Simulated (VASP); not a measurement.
# ScCo3B2 (P6/mmm) in VASP: notebook

Runs on ScCo3B2. Level: PBEsol. Tasks: single point.

All numbers are computed with VASP 6.6.1; they aren't measurements. Logs are shortened: lines on timing, memory, paths and dates and some standing lists are left out, and cuts for length are marked.

### 1 The cell of the first run

It takes space group P6/mmm (No. 191, hexagonal). Conventional cell: a = 4.742 Å, b = 4.742 Å, c = 2.874 Å, α = 90.00°, β = 90.00°, γ = 120.00°. Within 3.6 Å of Sc (site symmetry 6/mmm) lie 6 B at 2.74 Å and 12 Co at 2.77 Å and 2 Sc at 2.87 Å. Co (site symmetry mmm) has 4 B at 1.98 Å and 4 Co at 2.37 Å within 2.6 Å. B (site symmetry -6m2) has 6 Co at 1.98 Å within 2.6 Å.

### 2 Single point, PBEsol (volume scaled by 0.94, then relaxed in part)

INCAR reads:

```
PREC = Accurate
ENCUT = 520
EDIFF = 1E-6
ISMEAR = 0
SIGMA = 0.1
LREAL = F
LASPH = T
NELM = 100
ALGO = Fast
ISIF = 2
LWAVE = F
LCHARG = F
GGA = PS
NBANDS = 31
```

KPOINTS reads:

```
Automatic mesh
0
Gamma
  12 12 12
```

POSCAR reads:

```
ScCo3B2
1.0
    4.7420243551      0.0000000000      0.0000000000
   -2.3710121776      4.1067135568      0.0000000000
    0.0000000000      0.0000000000      2.8736807303
Sc Co B
1 3 2
Direct
    0.0000000000      0.0000000000      0.0000000000
    0.5000000000      0.0000000000      0.5000000000
    0.5000000000      0.5000000000      0.5000000000
    0.0000000000      0.5000000000      0.5000000000
    0.3333333333      0.6666666667      0.0000000000
    0.6666666667      0.3333333333      0.0000000000
```

Potentials or basis: VASP PAW PBE potentials, release 64 (Sc_sv, Co, B).

Started as:

```sh
> cat potpaw_PBE.64/Sc_sv/POTCAR potpaw_PBE.64/Co/POTCAR potpaw_PBE.64/B/POTCAR > POTCAR
> mpirun -np 1 vasp_std > vasp.out
```

OUTCAR:

```text
PREC = Accurate
   ENCUT = 520
   EDIFF = 1E-6
   ISMEAR = 0
   LREAL = F
   LASPH = T
   NELM = 100
   ISIF = 2
   GGA = PS

 ion  position               nearest neighbor table
   1  0.000  0.000  0.000-   5 2.74   6 2.74   5 2.74   6 2.74   6 2.74   5 2.74   3 2.77   3 2.77
                             3 2.77   3 2.77   4 2.77   4 2.77   4 2.77   4 2.77   2 2.77   2 2.77
   2  0.500  0.000  0.500-   5 1.98   6 1.98   5 1.98   6 1.98   4 2.37   4 2.37   3 2.37   3 2.37
                             1 2.77   1 2.77   1 2.77   1 2.77
   3  0.500  0.500  0.500-   5 1.98   6 1.98   5 1.98   6 1.98   2 2.37   2 2.37   4 2.37   4 2.37
                             1 2.77   1 2.77   1 2.77   1 2.77
   4  0.000  0.500  0.500-   5 1.98   6 1.98   5 1.98   6 1.98   2 2.37   2 2.37   3 2.37   3 2.37
                             1 2.77   1 2.77   1 2.77   1 2.77
   5  0.333  0.667  0.000-   2 1.98   2 1.98   4 1.98   4 1.98   3 1.98   3 1.98   1 2.74   1 2.74
                             1 2.74
   6  0.667  0.333  0.000-   2 1.98   2 1.98   4 1.98   4 1.98   3 1.98   3 1.98   1 2.74   1 2.74
                             1 2.74

  LATTYP: Found a hexagonal cell.
 ALAT       =     4.7420243551
 C/A-ratio  =     0.6060029462

  Lattice vectors:

 A1 = (   4.7420243551,   0.0000000000,   0.0000000000)
 A2 = (  -2.3710121776,   4.1067135568,   0.0000000000)
 A3 = (   0.0000000000,   0.0000000000,   2.8736807303)

Analysis of symmetry for initial positions (statically):
=====================================================================
 Subroutine PRICEL returns:
 Original cell was already a primitive cell.

 Routine SETGRP: Setting up the symmetry group for a
 hexagonal supercell.

 Subroutine GETGRP returns: Found 24 space group operations
 (whereof 24 operations were pure point group operations)
 out of a pool of 24 trial point group operations.

The static configuration has the point symmetry D_6h.

Analysis of symmetry for dynamics (positions and initial velocities):
=====================================================================
 Subroutine PRICEL returns:
 Original cell was already a primitive cell.

 Routine SETGRP: Setting up the symmetry group for a
 hexagonal supercell.

 Subroutine GETGRP returns: Found 24 space group operations
 (whereof 24 operations were pure point group operations)
 out of a pool of 24 trial point group operations.

The dynamic configuration has the point symmetry D_6h.

 Subroutine INISYM returns: Found 24 space group operations
 (whereof 24 operations are pure point group operations),
 and found     1 'primitive' translations

----------------------------------------------------------------------------------------

                                     Primitive cell

  volume of cell :      55.9624

  direct lattice vectors                    reciprocal lattice vectors
     4.742024355  0.000000000  0.000000000     0.210880402  0.121751857  0.000000000
    -2.371012178  4.106713557  0.000000000     0.000000000  0.243503713  0.000000000
     0.000000000  0.000000000  2.873680730     0.000000000  0.000000000  0.347985769

  length of vectors
     4.742024355  4.742024355  2.873680730     0.243503713  0.243503713  0.347985769

  position of ions in fractional coordinates (direct lattice)
     0.000000000  0.000000000  0.000000000
     0.500000000  0.000000000  0.500000000
     0.500000000  0.500000000  0.500000000
     0.000000000  0.500000000  0.500000000
     0.333333333  0.666666667  0.000000000
     0.666666667  0.333333333  0.000000000

  ion indices of the primitive-cell ions
   primitive index   ion index
                 1           1
                 2           2
                 3           3
                 4           4
                 5           5
                 6           6

----------------------------------------------------------------------------------------

 KPOINTS: Automatic mesh

Automatic generation of k-mesh.
 Grid dimensions read from file:
 generate k-points for:   12   12   12

 Generating k-lattice:

  Cartesian coordinates                     Fractional coordinates (reciprocal lattice)
     0.017573367  0.010145988  0.000000000     0.083333333  0.000000000  0.000000000
     0.000000000  0.020291976  0.000000000     0.000000000  0.083333333  0.000000000
     0.000000000  0.000000000  0.028998814     0.000000000  0.000000000  0.083333333

  Length of vectors
     0.020291976  0.020291976  0.028998814

  Shift w.r.t. Gamma in fractional coordinates (k-lattice)
     0.000000000  0.000000000  0.000000000

 Subroutine IBZKPT returns following result:
 ===========================================

 Found    133 irreducible k-points:

 Following reciprocal coordinates:
            Coordinates               Weight
  0.000000  0.000000  0.000000      1.000000
  0.083333 -0.000000  0.000000      6.000000
  0.166667  0.000000  0.000000      6.000000
  0.250000 -0.000000  0.000000      6.000000
  0.333333  0.000000  0.000000      6.000000
  0.416667 -0.000000  0.000000      6.000000
[... 16 lines left out ...]
  0.250000 -0.000000  0.083333     12.000000
  0.333333  0.000000  0.083333     12.000000
 [... further k-points ...]
   k-points           NKPTS =    133   k-points in BZ     NKDIM =    133   number of bands    NBANDS=     31
   number of dos      NEDOS =    301   number of ions     NIONS =      6
   total plane-waves  NPLWV =  31104
   dimension x,y,z NGX =    36 NGY =   36 NGZ =   24
   dimension x,y,z NGXF=    72 NGYF=   72 NGZF=   48
   ions per type =               1   3   2
   NGX,Y,Z   is equivalent  to a cutoff of  12.62, 12.62, 13.88 a.u.
   NGXF,Y,Z  is equivalent  to a cutoff of  25.24, 25.24, 27.77 a.u.
 SYSTEM =  unknown system
   PREC   = accura    normal or accurate (medium, high low for compatibility)
   ISTART =      0    job   : 0-new  1-cont  2-samecut
   ICHARG =      2    charge: 1-file 2-atom 10-const
   ISPIN  =      1    spin polarized calculation?
   LNONCOLLINEAR =      F non collinear calculations
   LSORBIT =      F    spin-orbit coupling
   LASPH  =      T    aspherical Exc in radial PAW
   ENCUT  =  520.0 eV  38.22 Ry    6.18 a.u.   8.82  8.82  5.34*2*pi/ulx,y,z
   NELM   =    100;   NELMIN=  2; NELMDL= -5     # of ELM steps
   EDIFF  = 0.1E-05   stopping-criterion for ELM
   LREAL  =      F    real-space projection
   EDIFFG = 0.1E-04   stopping-criterion for IOM
   NSW    =      0    number of steps for IOM
   IBRION =     -1    ionic relax: 0-MD 1-quasi-New 2-CG
   NFREE  =      0    steps in history (QN), initial steepest desc. (CG)
   ISIF   =      2    stress and relaxation
   ISYM   =      2    0-nonsym 1-usesym 2-fastsym
   POTIM  = 0.5000    time-step for ionic-motion
   TEBEG  =    0.0;   TEEND  =   0.0 temperature during run
   PSTRESS=    0.0 pullay stress
   NELECT =      44.0000    total number of electrons
   NUPDOWN=      -1.0000    fix difference up-down
   EMIN   =  10.00;   EMAX   =-10.00  energy-range for DOS
   EFERMI =   0.00;   METHOD = LEGACY
   ISMEAR =     0;   SIGMA  =   0.10  broadening in eV -4-tet -1-fermi 0-gaus
   EFERMI_NEDOS =   21; number of points for ismear=-14 and -15
   IALGO  =     68    algorithm
   IMIX   =      4    mixing-type and parameters
     AMIX     =   0.40;   BMIX     =  1.00
     AMIX_MAG =   1.60;   BMIX_MAG =  1.00
  volume/ion in A,a.u.               =       9.33        62.94
  Fermi-wavevector in a.u.,A,eV,Ry     =   1.510985  2.855348 31.063130  2.283076
  Thomas-Fermi vector in A             =   2.621102
   LORBIT       =      0    0 simple, 1 ext, 2 COOP (PROOUT), +10 PAW based schemes
   GGA     = PS    functional components
   LHFCALC =     F    Hartree Fock is set to
   AEXX    =    0.0000 exact exchange contribution
   IVDW    =     0    specifies the selected vdW correction
   LEPSILON=     F    determine dielectric tensor
   LRPA    =     F    only Hartree local field effects (RPA)
 non-spin polarized calculation
 RMM-DIIS sequential band-by-band and
 Gauss-broadening in eV      SIGMA  =   0.10
  energy-cutoff  :      520.00
  volume of cell :       55.96
 maximum number of plane-waves:      1529
 NGX is ok and might be reduce to    36
   NGX = 17   NGY = 17   NGZ = 11

 number of electron      44.0000027 magnetization

 Free energy of the ion-electron system (eV)
  ---------------------------------------------------
  ext. energy  EPLUGINS =         0.00000000
  ---------------------------------------------------
  free energy    TOTEN  =       -47.38110929 eV

  energy without entropy =      -47.37004453  energy(sigma->0) =      -47.37557691

 E-fermi :   9.6185     XC(G=0): -13.3987

 val. band max:        9.5958183080   @ k =   0.1667   0.1667   0.3333
 cond. band min:       9.6398823780   @ k =   0.2500   0.0833   0.3333
 fundamental gap:      0.0440640701
 Fermi energy:         9.6185135446

 k-point     1 :       0.0000    0.0000    0.0000
  band No.  band energies     occupation
      1     -38.9490      2.00000
      2     -17.7025      2.00000
      3     -17.7025      2.00000
      4     -17.4268      2.00000
      5      -2.0864      2.00000
      6       3.3680      2.00000
[... 23 lines left out ...]
     30      15.2633      0.00000
     31      16.9451      0.00000

 k-point     2 :       0.0833   -0.0000    0.0000
  band No.  band energies     occupation
      1     -38.9489      2.00000
      2     -17.7040      2.00000
      3     -17.7030      2.00000
      4     -17.4269      2.00000
      5      -2.0291      2.00000
      6       2.9033      2.00000
[... 23 lines left out ...]
     30      15.2661      0.00000
     31      15.2832      0.00000

 k-point     3 :       0.1667    0.0000    0.0000
  band No.  band energies     occupation
      1     -38.9487      2.00000
      2     -17.7081      2.00000
      3     -17.7043      2.00000
      4     -17.4271      2.00000
      5      -1.8604      2.00000
      6       2.3029      2.00000
[... 23 lines left out ...]
     30      15.2331      0.00000
     31      15.2403      0.00000

 k-point     4 :       0.2500   -0.0000    0.0000
  band No.  band energies     occupation
      1     -38.9485      2.00000
      2     -17.7137      2.00000
      3     -17.7060      2.00000
      4     -17.4275      2.00000
      5      -1.5908      2.00000
      6       1.7040      2.00000
[... 23 lines left out ...]
     30      14.9920      0.00000
     31      15.2428      0.00000

 k-point     5 :       0.3333    0.0000    0.0000
  band No.  band energies     occupation
      1     -38.9482      2.00000
      2     -17.7193      2.00000
      3     -17.7077      2.00000
      4     -17.4278      2.00000
      5      -1.2409      2.00000
      6       1.1270      2.00000
[... 23 lines left out ...]
     30      14.5628      0.00000
     31      15.3001      0.00000
[... 542 lines left out ...]
     30      15.2202      0.00000
     31      15.2287      0.00000

 k-point    22 :       0.1667    0.0000    0.0833
  band No.  band energies     occupation
      1     -38.9426      2.00000
      2     -17.7023      2.00000
      3     -17.6986      2.00000
      4     -17.4761      2.00000
      5      -1.7420      2.00000
      6       2.3314      2.00000
[... 23 lines left out ...]
     30      15.1978      0.00000
     31      15.2250      0.00000

 k-point    23 :       0.2500   -0.0000    0.0833
  band No.  band energies     occupation
      1     -38.9423      2.00000
      2     -17.7075      2.00000
      3     -17.7002      2.00000
      4     -17.4763      2.00000
      5      -1.4752      2.00000
      6       1.7565      2.00000
[... 23 lines left out ...]
     30      15.0254      0.00000
     31      15.2721      0.00000

 k-point    24 :       0.3333    0.0000    0.0833
  band No.  band energies     occupation
      1     -38.9421      2.00000
      2     -17.7128      2.00000
      3     -17.7019      2.00000
      4     -17.4764      2.00000
      5      -1.1294      2.00000
      6       1.1977      2.00000
[... 23 lines left out ...]
     30      14.7270      0.00000
     31      15.4030      0.00000

 [... further k-points ...]
[... 5 lines left out ...]
  --------------------------------------------------------------------------------------
  -------------------------------------------------------------------------------------
  Total        5.9186239      5.9186239      6.0248052     -0.0000000     -0.0000000     -0.0000000
  in kB      169.4472852    169.4472852    172.4872051     -0.0000000     -0.0000000     -0.0000000
  external PRESSURE =     170.4605918 kB  Pullay stress =       0.0000000 kB

 VOLUME and BASIS-vectors are now :
 -----------------------------------------------------------------------------
  energy-cutoff  :      520.00
  volume of cell :       55.96
      direct lattice vectors                 reciprocal lattice vectors
     4.742024355  0.000000000  0.000000000     0.210880402  0.121751857  0.000000000
    -2.371012178  4.106713557  0.000000000     0.000000000  0.243503713  0.000000000
     0.000000000  0.000000000  2.873680730     0.000000000  0.000000000  0.347985769

 POSITION                                       TOTAL-FORCE (eV/Angst)
 -----------------------------------------------------------------------------------
      0.00000      0.00000      0.00000         0.000000      0.000000      0.000000
      2.37101      0.00000      1.43684         0.000000      0.000000      0.000000
      1.18551      2.05336      1.43684         0.000000      0.000000      0.000000
     -1.18551      2.05336      1.43684         0.000000      0.000000      0.000000
     -0.00000      2.73781      0.00000        -0.000000      0.000000      0.000000
      2.37101      1.36890      0.00000         0.000000      0.000000      0.000000
 -----------------------------------------------------------------------------------
    total drift:                                0.000000      0.000000      0.000000

  FREE ENERGIE OF THE ION-ELECTRON SYSTEM (eV)
  ---------------------------------------------------
  free  energy   TOTEN  =       -47.3811092927 eV

  energy  without entropy=      -47.3700445310  energy(sigma->0) =      -47.37557691
```

Wall time 9.2 min (1 thread of Oxide Virtual Turin-like, shared host); peak memory 0.31 GiB.

What came out:

| Item | Value |
| --- | --- |
| Free energy | -47.3811 eV |
| Pressure | 17.0 GPa |
| Band gap on the k mesh | zero (band 22 reaches 9.93 eV, above the bottom of band 23 at 9.11 eV) |

Levels at points of the mesh, in eV from the Fermi level:
| k point | band 18 | band 19 | band 20 | band 21 | band 22 | band 23 | band 24 | band 25 | band 26 | band 27 |
| --- | --- | --- | --- | --- | --- | --- | --- | --- | --- | --- |
| (0.00, 0.00, 0.00) | -0.83 | -0.83 | -0.70 | -0.70 | -0.38 | 0.68 | 1.22 | 1.49 | 1.87 | 1.87 |
| (0.50, 0.00, 0.00) | -1.44 | -1.32 | -1.32 | -0.67 | -0.52 | 0.76 | 1.50 | 1.53 | 3.05 | 3.70 |
| (0.00, 0.00, 0.50) | -0.84 | -0.81 | -0.57 | -0.57 | -0.51 | -0.51 | -0.23 | -0.23 | 0.69 | 4.98 |
| (0.50, 0.00, 0.50) | -1.27 | -0.81 | -0.69 | -0.69 | -0.35 | -0.23 | 0.10 | 1.53 | 2.39 | 3.34 |

Caveat: the PAW data sets were made with another functional, which shifts forces and pressure a little. Spin polarisation is off, so any magnetic state and its effect on volume and gap are missing.

(Continued in part 2 of 2.)
